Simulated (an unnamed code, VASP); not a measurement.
## Cross-check of ZrO2 between VASP and the unnamed code

Aim: how closely do two programs agree when they are given the same cell, functional and k mesh?

Method: plane waves, with VASP 6.6.1 beside it; band structure at LDA, spin-orbit coupling, band structure at r2SCAN, spin-orbit coupling and dielectric response at LDA, in the unnamed code.

### 1. The starting structure

Symmetry: P4_2/nmc, No. 137, tetragonal system. The conventional cell has a = 3.596 Å, b = 3.596 Å, c = 5.177 Å, α = 90.00°, β = 90.00°, γ = 90.00°. Nearest to Zr lie 8 O at 2.08 to 2.37 Å. O has 4 Zr at 2.08 to 2.37 Å nearest. Farther neighbours and most contacts between anions are not listed.

Structure file:

```
Zr O
1.0
     3.59610    0.00000    0.00000
     0.00000    3.59610    0.00000
     0.00000    0.00000    5.17700
Zr O
2 4
Direct
  0.50000 0.50000 0.50000
  0.00000 0.00000 0.00000
  0.50000 0.00000 0.79700
  0.50000 0.00000 0.29700
  0.00000 0.50000 0.70300
  0.00000 0.50000 0.20300
```

### 2. VASP: band structure, LDA, spin-orbit coupling

The same path points are solved in both programs, so levels can be compared one by one.

Lines of VASP's logs that name or quote its potential files are left out.

Input file INCAR:

```
SYSTEM = ZrO2
PREC = Accurate
ENCUT = 460
EDIFF = 1E-06
NELM = 100
ISMEAR = 0
SIGMA = 0.03
LREAL = .FALSE.
ALGO = Normal
GGA = CA
LNONCOLLINEAR = .TRUE.
MAGMOM = 0 0 0 0 0 0 0 0 0 0 0 0 0 0 0 0 0 0
NBANDS = 60
GGA_COMPAT = .FALSE.
LASPH = .TRUE.
LSORBIT = .TRUE.
LMAXMIX = 4
LORBIT = 11
LWAVE = .FALSE.
LCHARG = .FALSE.
KPAR = 4
```

Input file POSCAR:

```
ZrO2
1.0
    3.5961000000      0.0000000000      0.0000000000
    0.0000000000      3.5961000000      0.0000000000
    0.0000000000      0.0000000000      5.1770000000
Zr O
2 4
Direct
    0.5000000000      0.5000000000      0.5000000000
    0.0000000000      0.0000000000      0.0000000000
    0.5000000000      0.0000000000      0.7970000000
    0.5000000000      0.0000000000      0.2970000000
    0.0000000000      0.5000000000      0.7030000000
    0.0000000000      0.5000000000      0.2030000000
```

Input file KPOINTS:

```
Automatic mesh
0
Gamma
6 6 4
0 0 0
```

Input file KPOINTS_OPT:

```
Line mode
8
Line-mode
Reciprocal
  0.00000000   0.00000000   0.00000000 GAMMA
  0.00000000   0.50000000   0.00000000 X

  0.00000000   0.50000000   0.00000000 X
  0.50000000   0.50000000   0.00000000 M

  0.50000000   0.50000000   0.00000000 M
  0.00000000   0.00000000   0.00000000 GAMMA

  0.00000000   0.00000000   0.00000000 GAMMA
  0.00000000   0.00000000   0.50000000 Z

  0.00000000   0.00000000   0.50000000 Z
  0.00000000   0.50000000   0.50000000 R

  0.00000000   0.50000000   0.50000000 R
  0.50000000   0.50000000   0.50000000 A

  0.50000000   0.50000000   0.50000000 A
  0.00000000   0.00000000   0.50000000 Z

  0.00000000   0.50000000   0.00000000 X
  0.00000000   0.50000000   0.50000000 R

  0.50000000   0.50000000   0.00000000 M
  0.50000000   0.50000000   0.50000000 A
```

The projector-augmented-wave data sets are Zr_sv and O (LDA family, release 64).

On the command line:

```console
$ mpirun -np 4 vasp_ncl
```

Numbers of over 12 decimals in the logs are rounded to 6 here.

Output:

```text
[banner, memory and clock lines left out]
running    4 mpi-ranks, on    1 nodes
 distrk:  each k-point on    1 cores,    4 groups
 distr:  one band on    1 cores,    1 groups

 POSCAR found type information on POSCAR ZrO
 POSCAR found :  2 types and       6 ions
 LDA part: xc-table for (Slater(with rela. corr.)+CA(PZ))
 , standard interpolation
 POSCAR, INCAR and KPOINTS ok, starting setup
 FFT: planning ... GRIDC
 FFT: planning ... GRID_SOFT
 FFT: planning ... GRID
 WAVECAR not read
 entering main loop
       N       E                     dE             d eps       ncg     rms          rms(c)
DAV:   1     0.428150996340E+03    0.42815E+03   -0.25473E+04  3600   0.150E+03
DAV:   2    -0.387366569938E+02   -0.46689E+03   -0.44942E+03  4336   0.438E+02
DAV:   3    -0.726439032195E+02   -0.33907E+02   -0.33717E+02  4876   0.112E+02
DAV:   4    -0.748223290843E+02   -0.21784E+01   -0.21763E+01  5432   0.227E+01
DAV:   5    -0.749033987581E+02   -0.81070E-01   -0.81060E-01  4700   0.361E+00    0.378E+01
DAV:   6    -0.630855710050E+02    0.11818E+02   -0.62725E+01  4596   0.497E+01    0.160E+01
DAV:   7    -0.630192369383E+02    0.66334E-01   -0.47115E+00  4688   0.125E+01    0.900E+00
DAV:   8    -0.629399429543E+02    0.79294E-01   -0.43429E-01  4220   0.429E+00    0.815E-01
DAV:   9    -0.629377168682E+02    0.22261E-02   -0.70518E-02  4468   0.134E+00    0.587E-01
DAV:  10    -0.629369480198E+02    0.76885E-03   -0.72747E-03  4364   0.619E-01    0.293E-01
DAV:  11    -0.629370458747E+02   -0.97855E-04   -0.16563E-03  4752   0.298E-01    0.857E-02
DAV:  12    -0.629370427099E+02    0.31647E-05   -0.59566E-04  4156   0.168E-01    0.665E-02
DAV:  13    -0.629370109093E+02    0.31801E-04   -0.16203E-04  4052   0.814E-02    0.122E-02
DAV:  14    -0.629370114447E+02   -0.53536E-06   -0.74755E-06  4604   0.165E-02
   1 F= -.62937011E+02 E0= -.62937011E+02  d E =-.139596E-18  mag=     0.0000     0.0000    -0.0000
 Start KPOINTS_OPT (optional k-point list driver)
k-point batch [1-30\72]
       N       E                     dE             ncg
DAV:   1     0.310250223466E+04   -0.20322E+05     3600
DAV:   2    -0.100650076486E+05   -0.13168E+05     4072
DAV:   3    -0.112440245225E+05   -0.11790E+04     5328
DAV:   4    -0.113132540326E+05   -0.69230E+02     5184
DAV:   5    -0.113169891233E+05   -0.37351E+01     5044
DAV:   6    -0.113170366391E+05   -0.47516E-01     5128
DAV:   7    -0.113170379479E+05   -0.13088E-02     4968
DAV:   8    -0.113170379785E+05   -0.30608E-04     4328
DAV:   9    -0.113170379794E+05   -0.87605E-06     2876
[...]
k-point batch [61-72\72]
       N       E                     dE             ncg
DAV:   1     0.251277002991E+05   -0.18472E+05     1440
DAV:   2     0.199027946400E+05   -0.52249E+04     1632
DAV:   3     0.194116526171E+05   -0.49114E+03     2116
DAV:   4     0.193849117684E+05   -0.26741E+02     2112
DAV:   5     0.193834443920E+05   -0.14674E+01     2012
DAV:   6     0.193834220169E+05   -0.22375E-01     2100
DAV:   7     0.193834214276E+05   -0.58930E-03     1996
DAV:   8     0.193834214118E+05   -0.15835E-04     1692
DAV:   9     0.193834214114E+05   -0.42129E-06     1148
```

From OUTCAR (step 2):

```text
ion  position               nearest neighbor table
   1  0.500  0.500  0.500-   4 2.08   5 2.08   4 2.08   5 2.08   3 2.37   3 2.37   6 2.37   6 2.37
                             2 3.63   2 3.63   2 3.63   2 3.63   2 3.63   2 3.63   2 3.63   2 3.63
   2  0.000  0.000  0.000-   3 2.08   6 2.08   6 2.08   3 2.08   5 2.37   5 2.37   4 2.37   4 2.37
                             1 3.63   1 3.63   1 3.63   1 3.63   1 3.63   1 3.63   1 3.63   1 3.63
   3  0.500  0.000  0.797-   2 2.08   2 2.08   1 2.37   1 2.37
   4  0.500  0.000  0.297-   1 2.08   1 2.08   2 2.37   2 2.37
   5  0.000  0.500  0.703-   1 2.08   1 2.08   2 2.37   2 2.37
   6  0.000  0.500  0.203-   2 2.08   2 2.08   1 2.37   1 2.37

  LATTYP: Found a simple tetragonal cell.
 ALAT       =     3.5961000000
 C/A-ratio  =     1.4396151386

 Subroutine GETGRP returns: Found 16 space group operations
 (whereof  8 operations were pure point group operations)

The static configuration has the point symmetry D_2d.
 The point group associated with its full space group is D_4h.

 Found     30 irreducible k-points:

   k-points           NKPTS =     30   k-points in BZ     NKDIM =     30   number of bands    NBANDS=     60

   dimension x,y,z NGX =    28 NGY =   28 NGZ =   36
   dimension x,y,z NGXF=    56 NGYF=   56 NGZF=   72

   ENCUT  =  460.0 eV  33.81 Ry    5.81 a.u.   6.29  6.29  9.05*2*pi/ulx,y,z

   NELECT =      48.0000    total number of electrons

 k-points in reciprocal lattice and weights: Automatic mesh
   0.00000000  0.00000000  0.00000000       0.007
   0.16666667  0.00000000  0.00000000       0.028
   0.33333333  0.00000000  0.00000000       0.028
   0.50000000  0.00000000  0.00000000       0.014
   0.16666667  0.16666667  0.00000000       0.028
   0.33333333  0.16666667  0.00000000       0.056
   0.50000000  0.16666667  0.00000000       0.028
   0.33333333  0.33333333  0.00000000       0.028
   0.50000000  0.33333333  0.00000000       0.028
[...]
0.50000000  0.33333333  0.50000000       0.028
   0.50000000  0.50000000  0.50000000       0.007

 average (electrostatic) potential at core
       1 -75.7817       2 -75.7817       3 -68.0225       4 -68.0225       5 -68.0225
       6 -68.0225

 E-fermi :   6.3504

 k-point     1 :       0.0000    0.0000    0.0000
  band No.  band energies     occupation
    ...
     44       6.0294      1.00000
     45       6.0597      1.00000
     46       6.0597      1.00000
     47       6.0785      1.00000
     48       6.0785      1.00000
     49      10.0690      0.00000
     50      10.0690      0.00000
     51      10.5679      0.00000
     52      10.5679      0.00000
     53      11.2062      0.00000
    ...

 k-point     2 :       0.1667    0.0000    0.0000
  band No.  band energies     occupation
    ...
     44       5.5408      1.00000
     45       5.9820      1.00000
     46       5.9820      1.00000
     47       6.1236      1.00000
     48       6.1236      1.00000
     49      10.5259      0.00000
     50      10.5259      0.00000
     51      10.7326      0.00000
     52      10.7326      0.00000
     53      11.0709      0.00000
    ...

 k-point     3 :       0.3333    0.0000    0.0000
  band No.  band energies     occupation
    ...
     44       5.3739      1.00000
     45       5.9340      1.00000
     46       5.9340      1.00000
     47       6.1624      1.00000
     48       6.1624      1.00000
     49      10.6668      0.00000
     50      10.6668      0.00000
     51      10.7282      0.00000
     52      10.7282      0.00000
     53      11.1915      0.00000
    ...

  Total       -3.2144542     -3.2144542     -2.8762946      0.0000000      0.0000000      0.0000000
  in kB      -76.9265283    -76.9265283    -68.8338822      0.0000000      0.0000000      0.0000000
  external PRESSURE =     -74.2289796 kB  Pullay stress =       0.0000000 kB

  energy-cutoff  :      460.00
  volume of cell :       66.95
      direct lattice vectors                 reciprocal lattice vectors
     3.596100000  0.000000000  0.000000000     0.278079030  0.000000000  0.000000000
     0.000000000  3.596100000  0.000000000     0.000000000  0.278079030  0.000000000
     0.000000000  0.000000000  5.177000000     0.000000000  0.000000000  0.193162063

 POSITION                                       TOTAL-FORCE (eV/Angst)
 -----------------------------------------------------------------------------------
      1.79805      1.79805      2.58850         0.000000     -0.000000      0.000000
      0.00000      0.00000      0.00000         0.000000      0.000000      0.000000
      1.79805      0.00000      4.12607         0.000000      0.000000      0.051140
      1.79805      0.00000      1.53757         0.000000      0.000000      0.051140
      0.00000      1.79805      3.63943         0.000000      0.000000     -0.051140
      0.00000      1.79805      1.05093        -0.000000      0.000000     -0.051140
 -----------------------------------------------------------------------------------
    total drift:                                0.000000      0.000000      0.000000

  FREE ENERGIE OF THE ION-ELECTRON SYSTEM (eV)
  ---------------------------------------------------
  free  energy   TOTEN  =       -62.9370114447 eV

  energy  without entropy=      -62.9370114447  energy(sigma->0) =      -62.93701144

 Spin-Orbit-Coupling matrix elements
 Ion:    1  E_soc:     -0.1396314
 Ion:    2  E_soc:     -0.1396314
 Ion:    3  E_soc:     -0.0002843
 Ion:    4  E_soc:     -0.0002843
 Ion:    5  E_soc:     -0.0002843
 Ion:    6  E_soc:     -0.0002843

 total charge
# of ion       s       p       d       tot
------------------------------------------
    1        2.181   6.053   1.396   9.630
    2        2.181   6.053   1.396   9.630
    3        1.561   3.516   0.000   5.077
    4        1.561   3.516   0.000   5.077
    5        1.561   3.516   0.000   5.077
    6        1.561   3.516   0.000   5.077
--------------------------------------------------
tot         10.607  26.170   2.791  39.568

 magnetization (x)
# of ion       s       p       d       tot
------------------------------------------
    1       -0.000   0.000   0.000  -0.000
    2        0.000   0.000   0.000   0.000
    3        0.000   0.000   0.000   0.000
    4        0.000   0.000   0.000   0.000
    5        0.000   0.000   0.000   0.000
    6        0.000   0.000   0.000   0.000
--------------------------------------------------
tot         -0.000   0.000   0.000  -0.000

 magnetization (y)
# of ion       s       p       d       tot
------------------------------------------
    1        0.000   0.000   0.000   0.000
    2        0.000   0.000   0.000   0.000
    3        0.000  -0.000   0.000  -0.000
    4       -0.000  -0.000   0.000  -0.000
    5        0.000  -0.000   0.000  -0.000
    6       -0.000  -0.000   0.000  -0.000
--------------------------------------------------
tot          0.000  -0.000   0.000  -0.000

 magnetization (z)
# of ion       s       p       d       tot
------------------------------------------
    1        0.000   0.000  -0.000  -0.000
    2        0.000   0.000   0.000   0.000
    3       -0.000  -0.000   0.000  -0.000
    4       -0.000  -0.000   0.000  -0.000
    5       -0.000  -0.000   0.000  -0.000
    6       -0.000  -0.000   0.000  -0.000
--------------------------------------------------
tot         -0.000  -0.000  -0.000  -0.000

[... 3 further parts left out ...]
```

The run ends at a pressure of -7.42 GPa, with forces up to 0.051 eV/Å.

[end of part 1 of 3]

[Lines on the potential files, build, host, timing and source positions are cut from VASP's logs without a mark.]

[Logs are printed without paths, hosts, clocks, repeated set-up lines and the standing remarks that a program may print on its own settings, such as how far it seeks lower states.]

[Hosts, paths, dates, database ids (printed as entryN), source tags and the programs' standing remarks are cut or masked in the printed files.]
